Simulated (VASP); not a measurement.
# Gd (Gadolinium): a set of VASP runs, part 3 of 3

Several runs on Gd (Gadolinium), each with its own level, job or cell. Left out of this account: 3 further runs (bands with HSE06 + SOC and self-consistent run: it ended without a result to show; orbitals: starting orbitals for a run that is left out). The start is a cell from a database of measured crystal structures.

VASP 6.6.1, plane waves and PAW; the level of theory is named at each step.

So far. Step 2 (Reference run): The pressure is 0.06 GPa and the largest force 0.000 eV/Å. Step 3 (A semilocal run for the hybrid's start): The run ends at a pressure of -2.53 GPa, with forces up to 0.025 eV/Å.

### 5. Energy against volume, from ASE (PBE + dDsC)

This step: PBE with dDsC, spin-polarised from an antiferromagnetic start, 4f electrons in the core; plane waves and PAW (Gd_3) (VASP 6.6.1).

An ASE loop scales the volume and fits the energies, which gives the bulk modulus from energies alone. dDsC damps the pair term by the density itself.

Contents of run.py:

```python
import numpy as np
from ase.calculators.vasp import Vasp
from ase.io import read
from ase.eos import EquationOfState
from ase.units import GPa

atoms = read('Gd.xyz')

calc = Vasp(
    xc='pbe',
    pp='PBE',
    prec='Accurate',
    encut=400,
    ediff=1e-06,
    nelm=100,
    ismear=1,
    sigma=0.1,
    lreal=False,
    algo='Normal',
    ivdw=4,
    ispin=2,
    lmaxmix=6,
    lorbit=11,
    lwave=False,
    lcharg=False,
    isif=2,
    pp_version='64',
    setups={'Gd': '_3'},
    kpts=(7, 7, 4),
    gamma=True,
    txt='vasp.out',
    magmom=[7.0, -7.0],
)
atoms.calc = calc

cell, volumes, energies = atoms.get_cell(), [], []
for x in [0.94, 0.96, 0.98, 1.0, 1.02, 1.04, 1.06]:
    atoms.set_cell(cell * x ** (1 / 3), scale_atoms=True)
    volumes.append(atoms.get_volume())
    energies.append(atoms.get_potential_energy())
    print(f"{x:.2f}  V = {volumes[-1]:.4f} A^3  E = {energies[-1]:.6f} eV")
v0, e0, b0 = EquationOfState(volumes, energies, eos="birchmurnaghan").fit()
print(f"V0 = {v0:.4f} A^3  E0 = {e0:.6f} eV  B0 = {b0 / GPa:.2f} GPa")
```

Contents of Gd.xyz:

```xyz
2
Lattice="3.6360000000 0.0000000000 0.0000000000 -1.8180000000 3.1488683682 0.0000000000 0.0000000000 0.0000000000 5.7826000000" Properties=species:S:1:pos:R:3 pbc="T T T"
Gd     1.8180000002      1.0496227893      4.3369500000
Gd    -0.0000000002      2.0992455789      1.4456500000
```

The projector-augmented-wave data sets are Gd_3 (PBE family, release 64).

Launch:

```sh
$ export ASE_VASP_COMMAND="mpirun -np 1 vasp_std"
$ python run.py
```

Numbers of over 12 decimals in the logs are rounded to 6 here.

The log of the run:

```text
0.94  V = 62.2342 A^3  E = -9.610787 eV
0.96  V = 63.5584 A^3  E = -9.620436 eV
0.98  V = 64.8825 A^3  E = -9.622462 eV
1.00  V = 66.2066 A^3  E = -9.617566 eV
1.02  V = 67.5308 A^3  E = -9.606778 eV
1.04  V = 68.8549 A^3  E = -9.590889 eV
1.06  V = 70.1790 A^3  E = -9.570196 eV
V0 = 64.5793 A^3  E0 = -9.622593 eV  B0 = 41.12 GPa
```

Run time: 3.5 min. Hardware: 1 MPI rank of Intel Xeon Platinum 8375C at 2.90GHz (Ice Lake), shared host; peak memory 0.18 GiB.

ASE turned this into the INCAR:

```
ENCUT = 400.000000
SIGMA = 0.100000
EDIFF = 1.00e-06
ALGO = Normal
GGA = PE
PREC = Accurate
ISIF = 2
ISMEAR = 1
ISPIN = 2
LMAXMIX = 6
LORBIT = 11
NELM = 100
IVDW = 4
MAGMOM = 1*7.0000 1*-7.0000
LCHARG = .FALSE.
LWAVE = .FALSE.
LREAL = .FALSE.
```

ASE turned this into the KPOINTS:

```
KPOINTS created by Atomic Simulation Environment
0
Gamma
7 7 4
0 0 0
```

VASP's own log, vasp.out (the last of its runs):

```text
[banner, memory and clock lines left out]
running    1 mpi-ranks, on    1 nodes
 distrk:  each k-point on    1 cores,    1 groups
 distr:  one band on    1 cores,    1 groups

 POSCAR found type information on POSCAR Gd
 POSCAR found :  1 types and       2 ions
 LDA part: xc-table for (Slater+PW92), standard interpolation
 POSCAR, INCAR and KPOINTS ok, starting setup
 FFT: planning ... GRIDC
 FFT: planning ... GRID_SOFT
 FFT: planning ... GRID
 WAVECAR not read
 WARNING: random wavefunctions but no delay for mixing, default for NELMDL
 entering main loop
       N       E                     dE             d eps       ncg     rms          rms(c)
DAV:   1     0.438097590535E+02    0.43810E+02   -0.77861E+03  1264   0.992E+02
DAV:   2     0.206157177732E+01   -0.41748E+02   -0.40779E+02  1453   0.212E+02
DAV:   3     0.427564660563E+00   -0.16340E+01   -0.15972E+01  1710   0.265E+01
DAV:   4     0.394922120978E+00   -0.32643E-01   -0.32547E-01  1589   0.383E+00
DAV:   5     0.393641327052E+00   -0.12808E-02   -0.12804E-02  2023   0.483E-01    0.352E+01
DAV:   6    -0.142400802463E+01   -0.18176E+01   -0.14722E+01  1383   0.258E+01    0.169E+01
DAV:   7    -0.852845794599E+01   -0.71044E+01   -0.10051E+01  1494   0.173E+01    0.106E+01
DAV:   8    -0.897185184095E+01   -0.44339E+00   -0.15632E+00  1694   0.516E+00    0.402E+00
DAV:   9    -0.909449519420E+01   -0.12264E+00   -0.55725E-01  1664   0.313E+00    0.131E+00
DAV:  10    -0.910920012615E+01   -0.14705E-01   -0.61108E-02  1533   0.120E+00    0.690E-01
DAV:  11    -0.911982765533E+01   -0.10628E-01   -0.37947E-02  1514   0.693E-01    0.361E-01
DAV:  12    -0.912318596159E+01   -0.33583E-02   -0.13220E-02  1677   0.431E-01    0.282E-01
DAV:  13    -0.912458420487E+01   -0.13982E-02   -0.69802E-03  1490   0.328E-01    0.118E-01
DAV:  14    -0.912493062557E+01   -0.34642E-03   -0.15162E-03  1738   0.167E-01    0.109E-01
DAV:  15    -0.912504163184E+01   -0.11101E-03   -0.71423E-04  1514   0.106E-01    0.217E-02
DAV:  16    -0.912504973354E+01   -0.81017E-05   -0.62830E-05  1514   0.421E-02    0.181E-02
DAV:  17    -0.912505125592E+01   -0.15224E-05   -0.85518E-06  1650   0.159E-02    0.825E-03
DAV:  18    -0.912505340295E+01   -0.21470E-05   -0.92657E-06  1469   0.113E-02    0.345E-03
DAV:  19    -0.912505396061E+01   -0.55766E-06   -0.37806E-06  1398   0.720E-03
 augmentation electrons   18.153039
 total        electrons   18.153039
 augmentation electrons -2.097798687809733E-019
 total        electrons -2.097798687809733E-019
 augmentation electrons   3221.70106403343
 total        electrons   3221.70106403343
 augmentation electrons   3215.39596283343
 total        electrons   3215.39596283343
 augmentation electrons   6.243055
 soft         electrons   11.909985
 total        electrons   18.153040
 augmentation electrons -2.074901561050377E-019
 total        electrons -2.074901561050377E-019
 translations:           2           2           1
   1 F= -.95700393E+01 E0= -.95701958E+01  d E =0.469425E-03  mag=     0.0000
```

OUTCAR, selected parts (step 5):

```text
  LATTYP: Found a hexagonal cell.
 ALAT       =     3.7073122223
 C/A-ratio  =     1.5903740374

 Found     24 irreducible k-points:

   k-points           NKPTS =     24   k-points in BZ     NKDIM =     24   number of bands    NBANDS=     13

   dimension x,y,z NGX =    24 NGY =   24 NGZ =   40
   dimension x,y,z NGXF=    48 NGYF=   48 NGZF=   80

   ENCUT  =  400.0 eV  29.40 Ry    5.42 a.u.   6.05  6.05  9.61*2*pi/ulx,y,z

   NELECT =      18.0000    total number of electrons

 E-fermi :   2.9543

 spin component 1
 k-point     1 :       0.0000    0.0000    0.0000
  band No.  band energies     occupation
    ...
      4     -18.8319      1.00000
      5     -18.8319      1.00000
      6     -18.7879      1.00000
      7      -1.7131      1.00000
      8       0.9191      1.00000
      9       4.1068     -0.00000
     10       4.5570     -0.00000
     11       4.5570     -0.00000
     12       4.7606     -0.00000
     13       5.1623      0.00000

 k-point     2 :       0.1429    0.0000    0.0000
  band No.  band energies     occupation
    ...
      4     -18.9166      1.00000
      5     -18.8435      1.00000
      6     -18.8055      1.00000
      7      -1.2676      1.00000
      8       1.3418      1.00000
      9       3.5834     -0.00000
     10       3.8085     -0.00000
     11       4.7062     -0.00000
     12       4.9880      0.00000
     13       5.2366      0.00000

 k-point     3 :       0.2857    0.0000    0.0000
  band No.  band energies     occupation
    ...
      5     -18.8724      1.00000
      6     -18.8582      1.00000
      7      -0.1385      1.00000
      8       1.9764      1.00000
      9       2.6711      1.00023
     10       3.1811     -0.00306
     11       4.2498     -0.00000
     12       4.6640     -0.00000
     13       4.7333     -0.00000

 k-point     4 :       0.4286    0.0000    0.0000
  band No.  band energies     occupation
    ...
      5     -18.9310      1.00000
      6     -18.8972      1.00000
      7       0.9941      1.00000
      8       1.7235      1.00000
      9       2.0914      1.00000
     10       3.0806     -0.03524
     11       4.3457     -0.00000
     12       4.3701     -0.00000
     13       4.8121     -0.00000

  Number of pair interactions contributing to vdW energy:   22340

  Edisp (eV):   -0.44499

  Total      -1.25292    -1.25292    -1.60950     0.00000     0.00000     0.00000
  in kB     -28.60391   -28.60391   -36.74458     0.00000     0.00000     0.00000
  external pressure =      -31.32 kB  Pullay stress =        0.00 kB

  energy-cutoff  :      400.00
  volume of cell :       70.18
      direct lattice vectors                 reciprocal lattice vectors
     3.707312222  0.000000000  0.000000000     0.269737195  0.155732842  0.000000000
    -1.853656111  3.210626564  0.000000000     0.000000000  0.311465684  0.000000000
     0.000000000  0.000000000  5.896013107     0.000000000  0.000000000  0.169606136

 POSITION                                       TOTAL-FORCE (eV/Angst)
 -----------------------------------------------------------------------------------
      1.85366      1.07021      4.42201         0.000000     -0.000000     -0.000000
     -0.00000      2.14042      1.47400        -0.000000      0.000000      0.000000
 -----------------------------------------------------------------------------------
    total drift:                               -0.000000      0.000000     -0.000000

  FREE ENERGIE OF THE ION-ELECTRON SYSTEM (eV)
  ---------------------------------------------------
  free  energy   TOTEN  =        -9.5700393230 eV

  energy  without entropy=       -9.5705087476  energy(sigma->0) =       -9.57019580

 total charge
# of ion       s       p       d       tot
------------------------------------------
    1        0.342   6.229   1.033   7.604
    2        0.342   6.229   1.033   7.604
--------------------------------------------------
tot          0.684  12.458   2.066  15.208

 magnetization (x)
# of ion       s       p       d       tot
------------------------------------------
    1        0.000   0.000   0.000   0.000
    2       -0.000  -0.000  -0.000  -0.000
--------------------------------------------------
tot          0.000   0.000   0.000   0.000

[... 2 parts as in an earlier step ...]

[... 6 further parts left out ...]
```

The data set Gd_3 holds the 4f electrons frozen in the core, so no f bands or f moments appear.

Numbers from this step:

```
bulk modulus                  : 41.12 GPa
equilibrium volume of the fit : 32.29 Å³/atom
```

### 6. Summary of results

```
pressure (PBE, 8×8×5 mesh, ferromagnetic start)                             : 0.0584 GPa
moment of the cell (PBE, 8×8×5 mesh, ferromagnetic start)                   : 15.2 μB
largest site moment (PBE, 8×8×5 mesh, ferromagnetic start)                  : 6.99 μB on Gd1
bulk modulus from the fit (PBE + dDsC, 7×7×4 mesh, antiferromagnetic start) : 41.1 GPa
volume from the fit (PBE + dDsC, 7×7×4 mesh, antiferromagnetic start)       : 32.3 Å³/atom
```

What this shows: Total energies from different functionals or data sets have different zeros and can't be compared. Reference run: Of the spin moment in the PAW sphere by atom, the largest in size is 6.99 μB, on Gd1. A semilocal run for the hybrid's start: Of the spin moment in the PAW sphere by atom, the largest in size is 6.95 μB, on Gd1. Spin-orbit coupling is left out, and with elements this heavy it would split and shift bands near the Fermi level. The k-sampling is coarse for a metal, so the Fermi level, moments, pressures and the shape of the cell carry errors. Only the typed magnetic starts were tried, so the magnetic ground state may differ and with it the other results. No search among competing phases was made. All values are for a static lattice at zero temperature.

[Lines on the potential files, build, host, timing and source positions are cut from VASP's logs without a mark.]

[Logs are printed without paths, hosts, clocks, repeated set-up lines and the standing remarks that a program may print on its own settings, such as how far it seeks lower states.]

[Hosts, paths, dates, database ids (printed as entryN), source tags and the programs' standing remarks are cut or masked in the printed files.]

[A measured line is paired with the nearest computed mode of its activity, which favours agreement.]

[In band tables of VASP the shares of atoms and orbitals are scaled to a sum of 1 inside the atoms' spheres.]
